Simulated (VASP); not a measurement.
# Mg5Pd (P-62m) in VASP: further runs, part 2 of 2

VASP 6.6.1. The steps go on from the part before.

## (3) Single point, PBEsol+D4

Contents of INCAR:

```
SYSTEM = Mg5Pd
PREC = Accurate ; ENCUT = 520
EDIFF = 1E-6 ; ISMEAR = 1
SIGMA = 0.1 ; LREAL = .FALSE.
LASPH = .TRUE. ; NELM = 60
ALGO = Normal ; ISIF = 2
LWAVE = .FALSE. ; LCHARG = .FALSE.
GGA = PS ; IVDW = 13
NBANDS = 19
```

Contents of KPOINTS:

```
Automatic mesh
0
G
  6 6 5
  0 0 0
```

Contents of POSCAR:

```
Mg5Pd
1.0
    5.2589420000      0.0000000000      0.0000000000
   -2.6294710000      4.5543780000      0.0000000000
    0.0000000000      0.0000000000      4.8219000000
Mg Pd
5 1
Direct
    0.3130350000      0.0000000000      0.5000000000
    0.6869650000      0.6869650000      0.5000000000
    0.0000000000      0.3130350000      0.5000000000
    0.3333333333      0.6666666667      0.0000000000
    0.6666666667      0.3333333333      0.0000000000
    0.0000000000      0.0000000000      0.0000000000
```

Potentials or basis: VASP PAW PBE potentials, release 64 (Mg, Pd).

Command:

```bash
$ cat potpaw_PBE.64/Mg/POTCAR potpaw_PBE.64/Pd/POTCAR > POTCAR
$ mpirun -np 1 vasp_std > vasp.out
```

OUTCAR:

```text
SYSTEM = Mg5Pd
   PREC = Accurate
   ENCUT = 520
   EDIFF = 1E-6
   ISMEAR = 1
   LREAL = .FALSE.
   LASPH = .TRUE.
   NELM = 60
   ISIF = 2
   GGA = PS
   IVDW = 13

 ion  position               nearest neighbor table
   1  0.313  0.000  0.500-   3 2.85   2 2.85   6 2.92   6 2.92   4 3.01   4 3.01   5 3.01   5 3.01
                             3 3.13   2 3.13   3 3.13   2 3.13
   2  0.687  0.687  0.500-   1 2.85   3 2.85   6 2.92   6 2.92   4 3.01   4 3.01   5 3.01   5 3.01
                             1 3.13   3 3.13   3 3.13   1 3.13
   3  0.000  0.313  0.500-   1 2.85   2 2.85   6 2.92   6 2.92   5 3.01   5 3.01   4 3.01   4 3.01
                             1 3.13   2 3.13   2 3.13   1 3.13
   4  0.333  0.667  0.000-   2 3.01   2 3.01   1 3.01   1 3.01   3 3.01   3 3.01   6 3.04   5 3.04
                             6 3.04   5 3.04   5 3.04   6 3.04
   5  0.667  0.333  0.000-   3 3.01   3 3.01   1 3.01   1 3.01   2 3.01   2 3.01   6 3.04   4 3.04
                             6 3.04   4 3.04   4 3.04   6 3.04
   6  0.000  0.000  0.000-   1 2.92   1 2.92   3 2.92   2 2.92   2 2.92   3 2.92   5 3.04   4 3.04
                             5 3.04   4 3.04   5 3.04   4 3.04

  LATTYP: Found a hexagonal cell.
 ALAT       =     5.2589420000
 C/A-ratio  =     0.9168954516

  Lattice vectors:

 A1 = (   5.2589420000,   0.0000000000,   0.0000000000)
 A2 = (  -2.6294710000,   4.5543780000,   0.0000000000)
 A3 = (   0.0000000000,   0.0000000000,   4.8219000000)

Analysis of symmetry for initial positions (statically):
=====================================================================
 Subroutine PRICEL returns:
 Original cell was already a primitive cell.

 Routine SETGRP: Setting up the symmetry group for a
 hexagonal supercell.

 Subroutine GETGRP returns: Found 12 space group operations
 (whereof 12 operations were pure point group operations)
 out of a pool of 24 trial point group operations.

The static configuration has the point symmetry D_3h.

[... 139 lines left out ...]
  Thomas-Fermi vector in A             =   2.036911
   LORBIT       =      0    0 simple, 1 ext, 2 COOP (PROOUT), +10 PAW based schemes
   GGA     = PS    functional components
   LHFCALC =     F    Hartree Fock is set to
   AEXX    =    0.0000 exact exchange contribution
   IVDW    =    13    specifies the selected vdW correction
   LEPSILON=     F    determine dielectric tensor
   LRPA    =     F    only Hartree local field effects (RPA)
 non-spin polarized calculation
 Methfessel and Paxton  Order N= 1 SIGMA  =   0.10
  energy-cutoff  :      520.00
  volume of cell :      115.49
 maximum number of plane-waves:      3137
 NGX is ok and might be reduce to    40
   NGX = 19   NGY = 19   NGZ = 17

 number of electron      19.9999993 magnetization

 Free energy of the ion-electron system (eV)
  ---------------------------------------------------
  ext. energy  EPLUGINS =         0.00000000
  ---------------------------------------------------
  free energy    TOTEN  =       -15.95118270 eV

  energy without entropy =      -15.95327823  energy(sigma->0) =      -15.95188121

 E-fermi :   4.1389     XC(G=0):  -9.5284

 val. band max:        3.8825158515   @ k =   0.0000   0.0000   0.2000
 cond. band min:       4.1754772776   @ k =   0.0000   0.0000   0.2000
 fundamental gap:      0.2929614261
 Fermi energy:         4.1388748353

 k-point     1 :       0.0000    0.0000    0.0000
  band No.  band energies     occupation
      1      -3.3779      2.00000
      2       0.3637      2.00000
      3       0.8149      2.00000
      4       0.8149      2.00000
      5       1.2006      2.00000
      6       1.2006      2.00000
[... 439 lines left out ...]
      6       1.0116      2.00000
[... 11 lines left out ...]
     18      11.2694      0.00000
     19      11.2694      0.00000

------------------------ aborting loop because EDIFF is reached ----------------------------------------

  DFT-D4 for vdW energy calculation

  Edisp (eV):   -0.43461

  FORCE on cell =-STRESS in cart. coord.  units (eV):
  Direction    XX          YY          ZZ          XY          YZ          ZX
  --------------------------------------------------------------------------------------
  -------------------------------------------------------------------------------------
  Total      -0.33570    -0.33570    -0.78150     0.00000     0.00000     0.00000
  in kB      -4.65712    -4.65712   -10.84165     0.00000     0.00000     0.00000
  external pressure =       -6.72 kB  Pullay stress =        0.00 kB

 VOLUME and BASIS-vectors are now :
 -----------------------------------------------------------------------------
  energy-cutoff  :      520.00
  volume of cell :      115.49
      direct lattice vectors                 reciprocal lattice vectors
     5.258942000  0.000000000  0.000000000     0.190152316  0.109784476  0.000000000
    -2.629471000  4.554378000  0.000000000     0.000000000  0.219568951  0.000000000
     0.000000000  0.000000000  4.821900000     0.000000000  0.000000000  0.207387130

 POSITION                                       TOTAL-FORCE (eV/Angst)
 -----------------------------------------------------------------------------------
      1.64623      0.00000      2.41095         0.081910      0.000000      0.000000
      1.80635      3.12870      2.41095        -0.040955     -0.070936      0.000000
     -0.82312      1.42568      2.41095        -0.040955      0.070936      0.000000
     -0.00000      3.03625      0.00000         0.000000     -0.000000      0.000000
      2.62947      1.51813      0.00000         0.000000      0.000000      0.000000
      0.00000      0.00000      0.00000         0.000000      0.000000      0.000000
 -----------------------------------------------------------------------------------
    total drift:                               -0.000001     -0.000000      0.000000

  FREE ENERGIE OF THE ION-ELECTRON SYSTEM (eV)
  ---------------------------------------------------
  free  energy   TOTEN  =       -16.3857972460 eV

  energy  without entropy=      -16.3878927815  energy(sigma->0) =      -16.38649576
```

OSZICAR:

```text
N       E                     dE             d eps       ncg     rms          rms(c)
DAV:   1     0.520017912444E+02    0.52002E+02   -0.72330E+03   798   0.837E+02
DAV:   2    -0.137600399650E+02   -0.65762E+02   -0.59487E+02   904   0.137E+02
DAV:   3    -0.163039860181E+02   -0.25439E+01   -0.25044E+01  1002   0.248E+01
DAV:   4    -0.163248056781E+02   -0.20820E-01   -0.20805E-01   930   0.233E+00
DAV:   5    -0.163251664643E+02   -0.36079E-03   -0.36078E-03   948   0.331E-01    0.410E+00
DAV:   6    -0.160716747701E+02    0.25349E+00   -0.61671E-01   872   0.627E+00    0.141E+00
DAV:   7    -0.159906876490E+02    0.80987E-01   -0.18525E-01   898   0.387E+00    0.136E+00
DAV:   8    -0.159532186950E+02    0.37469E-01   -0.95236E-02   886   0.245E+00    0.258E-01
DAV:   9    -0.159512952730E+02    0.19234E-02   -0.33537E-03   863   0.302E-01    0.970E-02
DAV:  10    -0.159511908894E+02    0.10438E-03   -0.35989E-04   985   0.157E-01    0.211E-02
DAV:  11    -0.159511842185E+02    0.66709E-05   -0.34190E-05   874   0.513E-02    0.805E-03
DAV:  12    -0.159511827065E+02    0.15120E-05   -0.59934E-06   838   0.238E-02    0.209E-03
DAV:  13    -0.159511826954E+02    0.11130E-07   -0.31391E-07   462   0.374E-03
   1 F= -.16385797E+02 E0= -.16386496E+02  d E =0.209554E-02
```

stdout:

```text
POSCAR found type information on POSCAR MgPd
 POSCAR found :  2 types and       6 ions
 scaLAPACK will be used
 -----------------------------------------------------------------------------
|                                                                             |
|                                                                             |
|     You enforced a specific xc type in the INCAR file but a different       |
|     I HOPE YOU KNOW WHAT YOU ARE DOING!                                     |
|                                                                             |
 -----------------------------------------------------------------------------

 LDA part: xc-table for (Slater+PW92), standard interpolation
 POSCAR, INCAR and KPOINTS ok, starting setup
 FFT: planning ... GRIDC
 FFT: planning ... GRID_SOFT
 FFT: planning ... GRID
 WAVECAR not read
 entering main loop
```

Wall time 36 s (1 thread of Intel Xeon Platinum 8559C (Emerald Rapids), shared host); peak memory 0.24 GiB.

Results:

| Property | Result |
| --- | --- |
| Free energy | -16.3858 eV |
| Pressure | -0.7 GPa |
| Largest force | 0.082 eV/Å |
| Band gap on the k mesh | zero (bands 10 and 11 overlap by 3.07 eV) |
| Dispersion energy per atom | -0.072 eV |

Forces in eV/Å, atoms in the order of the input:
```
Mg   0.082  0.000  0.000
Mg  -0.041 -0.071  0.000
Mg  -0.041  0.071  0.000
Mg   0.000  0.000  0.000
Mg   0.000  0.000  0.000
Pd   0.000  0.000  0.000
```

Caveat: the PAW data sets were made with another functional, which shifts forces and pressure a little.
